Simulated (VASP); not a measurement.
# LaAlH6 (P1) in VASP: single point with PBEsol

Aim: the single point of LaAlH6 with PBEsol.

All numbers are computed with VASP 6.6.1; they aren't measurements. Logs are shortened: lines on timing, memory, paths and dates and some standing lists are left out, and cuts for length are marked.

## (1) The cell of the first run

The typed cell holds 24 atoms: a = 6.252 Å, b = 6.441 Å, c = 6.441 Å, α = 120.00°, β = 90.00°, γ = 90.00°.

## (2) Single point, PBEsol

INCAR reads:

```
ALGO = Normal
EDIFF = 1E-6
ENCUT = 500
GGA = PS
GGA_COMPAT = False
ISIF = 2
ISMEAR = 0
LASPH = True
LCHARG = True
LELF = True
LMAXMIX = 6
LREAL = False
LVHAR = True
LWAVE = False
NBANDS = 48
NELM = 200
PREC = Accurate
SIGMA = 0.02
```

KPOINTS reads:

```
k-points
0
Gamma
  2 2 2
```

POSCAR reads:

```
LaAlH6
1.0
    0.0000000000     -0.0000000050      6.2518128107
   -6.4412111074      0.0000000000      0.0000000000
    3.2206055537     -5.5782524502     -0.0000000044
Al H La
3 18 3
Direct
   -0.0002638041      0.9997497932      0.0000901584
    0.3325105748      0.3328042539      0.6666368926
    0.6662540346      0.6663387935      0.3332821593
    0.5109745969      0.5678647827      0.8265103764
    0.8448142551      0.9013868473      0.4929567615
    0.1780955525      0.2346276979      0.1596344847
    0.5111607547      0.1728714787      0.7416693929
    0.8447644668      0.5062501724      0.4081791814
    0.1781723527      0.8400226657      0.0753426138
    0.5109997643      0.2577226350      0.4315597133
    0.8447507489      0.5908771655      0.0981196704
    0.1782595169      0.9236629855      0.7648902818
    0.4877897111      0.4312278288      0.1731946002
    0.8210851481      0.7647304073      0.8406649267
    0.1539349225      0.0978349519      0.5070221099
    0.4876650406      0.8260948759      0.2580393680
    0.8210582436      0.1589975528      0.9242935967
    0.1541375194      0.4922813403      0.5908464873
    0.4876969222      0.7412489771      0.5682555481
    0.8210319506      0.0749738642      0.2348361646
    0.1539862566      0.4081789653      0.9015986749
    0.4996726798     -0.0004144346     -0.0000122423
    0.8324221027      0.3330295230      0.6665139708
    0.1662901551      0.6662585490      0.3332722576
```

Potentials or basis: VASP PAW PBE potentials, release 64 (Al, H, La).

The run is started by

```sh
$ cat potpaw_PBE.64/Al/POTCAR potpaw_PBE.64/H/POTCAR potpaw_PBE.64/La/POTCAR > POTCAR
$ mpirun -np 1 vasp_std > vasp.out
```

OUTCAR:

```text
EDIFF = 1E-6
   ENCUT = 500
   GGA = PS
   ISIF = 2
   ISMEAR = 0
   LASPH = True
   LREAL = False
   NELM = 200
   PREC = Accurate

 ion  position               nearest neighbor table
   1  1.000  1.000  0.000-   6 1.74   9 1.74  20 1.74  12 1.74  14 1.74  17 1.74  22 3.13  22 3.13

   2  0.333  0.333  0.667-  21 1.74  15 1.74   4 1.74  18 1.74  10 1.74   7 1.74  23 3.13  23 3.13

   3  0.666  0.666  0.333-   8 1.74   5 1.74  16 1.74  19 1.74  11 1.74  13 1.74  24 3.13  24 3.13

   4  0.511  0.568  0.827-   2 1.74
   5  0.845  0.901  0.493-   3 1.74
   6  0.178  0.235  0.160-   1 1.74
   7  0.511  0.173  0.742-   2 1.74
   8  0.845  0.506  0.408-   3 1.74
   9  0.178  0.840  0.075-   1 1.74
[... 10 lines left out ...]
  20  0.821  0.075  0.235-   1 1.74
  21  0.154  0.408  0.902-   2 1.74
  22  0.500  1.000  1.000-   1 3.13   1 3.13
  23  0.832  0.333  0.667-   2 3.13   2 3.13
  24  0.166  0.666  0.333-   3 3.13   3 3.13

  LATTYP: Found a hexagonal cell.
 ALAT       =     6.4412111074
 C/A-ratio  =     0.9705958563

  Lattice vectors:

 A1 = (  -6.4412111074,   0.0000000000,  -0.0000000000)
 A2 = (   3.2206055537,  -5.5782524502,  -0.0000000044)
 A3 = (   0.0000000000,  -0.0000000050,   6.2518128107)

Analysis of symmetry for initial positions (statically):
=====================================================================
 Subroutine PRICEL returns:
 Original cell was already a primitive cell.

 Routine SETGRP: Setting up the symmetry group for a
 hexagonal supercell.

 Subroutine GETGRP returns: Found  1 space group operations
 (whereof  1 operations were pure point group operations)
 out of a pool of 24 trial point group operations.

The static configuration has the point symmetry C_1 .

Analysis of symmetry for dynamics (positions and initial velocities):
=====================================================================
 Subroutine PRICEL returns:
 Original cell was already a primitive cell.

 Routine SETGRP: Setting up the symmetry group for a
 hexagonal supercell.

 Subroutine GETGRP returns: Found  1 space group operations
 (whereof  1 operations were pure point group operations)
 out of a pool of 24 trial point group operations.

The dynamic configuration has the point symmetry C_1 .

 Subroutine INISYM returns: Found  1 space group operations
 (whereof  1 operations are pure point group operations),
 and found     1 'primitive' translations

----------------------------------------------------------------------------------------

                                     Primitive cell

  volume of cell :     224.6320

  direct lattice vectors                    reciprocal lattice vectors
     0.000000000 -0.000000005  6.251812811     0.000000000 -0.000000000  0.159953606
    -6.441211107  0.000000000  0.000000000    -0.155250307 -0.089633806 -0.000000000
     3.220605554 -5.578252450 -0.000000004     0.000000000 -0.179267613 -0.000000000

  length of vectors
     6.251812811  6.441211107  6.441211107     0.159953606  0.179267613  0.179267613

  position of ions in fractional coordinates (direct lattice)
     0.999736196  0.999749793  0.000090158
     0.332510575  0.332804254  0.666636893
     0.666254035  0.666338794  0.333282159
     0.510974597  0.567864783  0.826510376
     0.844814255  0.901386847  0.492956761
     0.178095552  0.234627698  0.159634485
[... 16 lines left out ...]
     0.832422103  0.333029523  0.666513971
     0.166290155  0.666258549  0.333272258

  ion indices of the primitive-cell ions
   primitive index   ion index
                 1           1
                 2           2
                 3           3
                 4           4
                 5           5
                 6           6
[... 16 lines left out ...]
                23          23
                24          24

----------------------------------------------------------------------------------------

 KPOINTS: k-points

Automatic generation of k-mesh.
 Grid dimensions read from file:
 generate k-points for:    2    2    2

 Generating k-lattice:

  Cartesian coordinates                     Fractional coordinates (reciprocal lattice)
     0.000000000 -0.000000000  0.079976803     0.500000000  0.000000000  0.000000000
    -0.077625153 -0.044816903 -0.000000000     0.000000000  0.500000000 -0.000000000
     0.000000000 -0.089633806 -0.000000000     0.000000000  0.000000000  0.500000000

  Length of vectors
     0.079976803  0.089633806  0.089633806

  Shift w.r.t. Gamma in fractional coordinates (k-lattice)
     0.000000000  0.000000000  0.000000000

 Subroutine IBZKPT returns following result:
 ===========================================

 Found      8 irreducible k-points:

 Following reciprocal coordinates:
            Coordinates               Weight
  0.000000  0.000000  0.000000      1.000000
  0.500000  0.000000  0.000000      1.000000
 -0.000000  0.500000 -0.000000      1.000000
 -0.000000  0.000000  0.500000      1.000000
 -0.000000  0.500000  0.500000      1.000000
  0.500000  0.500000 -0.000000      1.000000
  0.500000  0.000000  0.500000      1.000000
  0.500000  0.500000  0.500000      1.000000
   k-points           NKPTS =      8   k-points in BZ     NKDIM =      8   number of bands    NBANDS=     48
   number of dos      NEDOS =    301   number of ions     NIONS =     24
   total plane-waves  NPLWV = 110592
   dimension x,y,z NGX =    48 NGY =   48 NGZ =   48
   dimension x,y,z NGXF=    96 NGYF=   96 NGZF=   96
   ions per type =               3  18   3
   NGX,Y,Z   is equivalent  to a cutoff of  12.76, 12.39, 12.39 a.u.
   NGXF,Y,Z  is equivalent  to a cutoff of  25.53, 24.78, 24.78 a.u.
 SYSTEM =  unknown system
   PREC   = accura    normal or accurate (medium, high low for compatibility)
   ISTART =      0    job   : 0-new  1-cont  2-samecut
   ICHARG =      2    charge: 1-file 2-atom 10-const
   ISPIN  =      1    spin polarized calculation?
   LNONCOLLINEAR =      F non collinear calculations
   LSORBIT =      F    spin-orbit coupling
   LASPH  =      T    aspherical Exc in radial PAW
   ENCUT  =  500.0 eV  36.75 Ry    6.06 a.u.  11.40 11.74 11.74*2*pi/ulx,y,z
   NELM   =    200;   NELMIN=  2; NELMDL= -5     # of ELM steps
   EDIFF  = 0.1E-05   stopping-criterion for ELM
   LREAL  =      F    real-space projection
   EDIFFG = 0.1E-04   stopping-criterion for IOM
   NSW    =      0    number of steps for IOM
   IBRION =     -1    ionic relax: 0-MD 1-quasi-New 2-CG
   NFREE  =      0    steps in history (QN), initial steepest desc. (CG)
   ISIF   =      2    stress and relaxation
   ISYM   =      2    0-nonsym 1-usesym 2-fastsym
   POTIM  = 0.5000    time-step for ionic-motion
   TEBEG  =    0.0;   TEEND  =   0.0 temperature during run
   PSTRESS=    0.0 pullay stress
   NELECT =      60.0000    total number of electrons
   NUPDOWN=      -1.0000    fix difference up-down
   EMIN   =  10.00;   EMAX   =-10.00  energy-range for DOS
   EFERMI =   0.00;   METHOD = LEGACY
   ISMEAR =     0;   SIGMA  =   0.02  broadening in eV -4-tet -1-fermi 0-gaus
   EFERMI_NEDOS =   21; number of points for ismear=-14 and -15
   IALGO  =     38    algorithm
   IMIX   =      4    mixing-type and parameters
     AMIX     =   0.40;   BMIX     =  1.00
     AMIX_MAG =   1.60;   BMIX_MAG =  1.00
  volume/ion in A,a.u.               =       9.36        63.16
  Fermi-wavevector in a.u.,A,eV,Ry     =   1.054309  1.992356 15.123801  1.111568
  Thomas-Fermi vector in A             =   2.189465
   LORBIT       =      0    0 simple, 1 ext, 2 COOP (PROOUT), +10 PAW based schemes
   GGA     = PS    functional components
   LHFCALC =     F    Hartree Fock is set to
   AEXX    =    0.0000 exact exchange contribution
   IVDW    =     0    specifies the selected vdW correction
   LEPSILON=     F    determine dielectric tensor
   LRPA    =     F    only Hartree local field effects (RPA)
 non-spin polarized calculation
 Gauss-broadening in eV      SIGMA  =   0.02
  energy-cutoff  :      500.00
  volume of cell :      224.63
 maximum number of plane-waves:      5734
 NGX is ok and might be reduce to    48
   NGX = 23   NGY = 23   NGZ = 23

 number of electron      60.0000006 magnetization

 Free energy of the ion-electron system (eV)
  ---------------------------------------------------
  ext. energy  EPLUGINS =         0.00000000
  ---------------------------------------------------
  free energy    TOTEN  =       -95.99657456 eV

  energy without entropy =      -95.99657456  energy(sigma->0) =      -95.99657456

 E-fermi :   3.9311     XC(G=0):  -9.7762

 val. band max:        3.7541809720   @ k =   0.5000   0.5000  -0.0000
 cond. band min:       6.2744304604   @ k =   0.0000   0.0000   0.0000
 fundamental gap:      2.5202494884
 Fermi energy:         3.9310923656

 k-point     1 :       0.0000    0.0000    0.0000
  band No.  band energies     occupation
      1     -27.1129      2.00000
      2     -27.0702      2.00000
      3     -27.0695      2.00000
      4     -11.1299      2.00000
      5     -11.1291      2.00000
      6     -11.0237      2.00000
[... 34 lines left out ...]
     41       7.7548      0.00000
     42       7.7639      0.00000

 k-point     2 :       0.5000    0.0000    0.0000
  band No.  band energies     occupation
      1     -27.0979      2.00000
      2     -27.0973      2.00000
      3     -27.0567      2.00000
      4     -11.1406      2.00000
      5     -11.1021      2.00000
      6     -11.1018      2.00000
[... 34 lines left out ...]
     41       7.7479      0.00000
     42       7.7791      0.00000

 k-point     3 :      -0.0000    0.5000   -0.0000
  band No.  band energies     occupation
      1     -27.0892      2.00000
      2     -27.0887      2.00000
      3     -27.0745      2.00000
      4     -11.2009      2.00000
      5     -11.1597      2.00000
      6     -11.1306      2.00000
[... 176 lines left out ...]
      3     -27.0791      2.00000
      4     -11.2986      2.00000
      5     -11.1666      2.00000
      6     -11.1663      2.00000
[... 34 lines left out ...]
     41       7.7785      0.00000
     42       7.7793      0.00000

 k-point     8 :       0.5000    0.5000    0.5000
  band No.  band energies     occupation
      1     -27.0930      2.00000
      2     -27.0797      2.00000
      3     -27.0790      2.00000
      4     -11.2986      2.00000
      5     -11.1666      2.00000
      6     -11.1663      2.00000
[... 34 lines left out ...]
     41       7.7789      0.00000
     42       7.7809      0.00000
 [bands above 42 left out]

------------------------ aborting loop because EDIFF is reached ----------------------------------------

  FORCE on cell =-STRESS in cart. coord.  units (eV):
  Direction    XX          YY          ZZ          XY          YZ          ZX
  --------------------------------------------------------------------------------------
  -------------------------------------------------------------------------------------
  Total       -1.5856401     -1.5843809     -1.4529024      0.0012821     -0.0039060     -0.0035527
  in kB      -11.3095037    -11.3005226    -10.3627580      0.0091446     -0.0278593     -0.0253391
  external PRESSURE =     -10.9909281 kB  Pullay stress =       0.0000000 kB

 VOLUME and BASIS-vectors are now :
 -----------------------------------------------------------------------------
  energy-cutoff  :      500.00
  volume of cell :      224.63
      direct lattice vectors                 reciprocal lattice vectors
     0.000000000 -0.000000005  6.251812811     0.000000000 -0.000000000  0.159953606
    -6.441211107  0.000000000  0.000000000    -0.155250307 -0.089633806 -0.000000000
     3.220605554 -5.578252450 -0.000000004     0.000000000 -0.179267613 -0.000000000

 POSITION                                       TOTAL-FORCE (eV/Angst)
 -----------------------------------------------------------------------------------
     -6.43931     -0.00050      6.25016         0.002585      0.008414     -0.007391
      0.00331     -3.71867      2.07879        -0.000656      0.001913     -0.002354
     -3.21866     -1.85913      4.16530         0.001480      0.003627      0.002040
     -0.99587     -4.61048      3.19452        -0.005180     -0.002615      0.002769
     -4.21840     -2.74984      5.28162        -0.000461     -0.002398     -0.001683
     -0.99717     -0.89048      1.11342        -0.007354     -0.003902      0.005189
[... 16 lines left out ...]
      0.00147     -3.71798      5.20415         0.003797     -0.002692      0.012207
     -3.21817     -1.85908      1.03961        -0.000450      0.002732     -0.004837
 -----------------------------------------------------------------------------------
    total drift:                               -0.000604     -0.000202      0.000726

  FREE ENERGIE OF THE ION-ELECTRON SYSTEM (eV)
  ---------------------------------------------------
  free  energy   TOTEN  =       -95.9965745554 eV

  energy  without entropy=      -95.9965745554  energy(sigma->0) =      -95.99657456
```

Run time: 88 s. Hardware: 1 thread of Intel Xeon 8481C, shared host; peak memory 0.35 GiB.

What came out:

```
Free energy            : -95.9966 eV
Pressure               : -1.1 GPa
Largest force          : 0.013 eV/Å
Band gap on the k mesh : 2.52 eV
```

Forces on the atoms (eV/Å):
```
Al   0.003  0.008 -0.007
Al  -0.001  0.002 -0.002
Al   0.001  0.004  0.002
H   -0.005 -0.003  0.003
H    0.000 -0.002 -0.002
H   -0.007 -0.004  0.005
H    0.002 -0.002  0.000
H    0.003 -0.005  0.000
H    0.009 -0.005  0.003
H    0.000  0.005  0.002
H   -0.002  0.002  0.000
H   -0.006  0.005  0.001
H    0.005  0.001 -0.002
H    0.006  0.009 -0.003
H    0.004  0.005  0.000
H   -0.004  0.000  0.001
H   -0.007  0.001  0.000
H   -0.004 -0.002 -0.003
H    0.000 -0.004  0.002
H    0.001 -0.012 -0.003
H    0.000 -0.006 -0.002
La  -0.001  0.003 -0.002
La   0.004 -0.003  0.012
La   0.000  0.003 -0.005
```

Levels at points of the mesh, in eV from the valence-band top:
```tsv
k point	band 27	band 28	band 29	band 30	band 31	band 32	band 33	band 34
(0.00, 0.00, 0.00)	-1.07	-1.07	-1.06	-1.06	2.52	3.47	3.47	3.78
(0.50, 0.00, 0.00)	-0.13	-0.13	-0.12	-0.12	3.18	3.19	3.42	3.61
(0.00, 0.50, 0.00)	-1.01	-0.65	-0.50	-0.49	2.58	3.32	3.32	3.58
(0.00, 0.00, 0.50)	-1.01	-0.65	-0.50	-0.49	2.58	3.32	3.32	3.58
(0.00, 0.50, 0.50)	-1.01	-0.65	-0.50	-0.49	2.58	3.32	3.32	3.58
(0.50, 0.50, 0.00)	-0.66	-0.66	-0.18	0.00	2.79	2.79	3.18	3.53
(0.50, 0.00, 0.50)	-0.66	-0.66	-0.18	0.00	2.79	2.79	3.18	3.53
(0.50, 0.50, 0.50)	-0.66	-0.66	-0.18	0.00	2.79	2.79	3.18	3.53
```

Caveat: the k points lie up to 0.56 Å⁻¹ apart; the PAW data sets were made with another functional, which shifts forces and pressure a little; spin-orbit coupling is left out, which moves the levels of the heavy elements. A k mesh can miss the band edges.
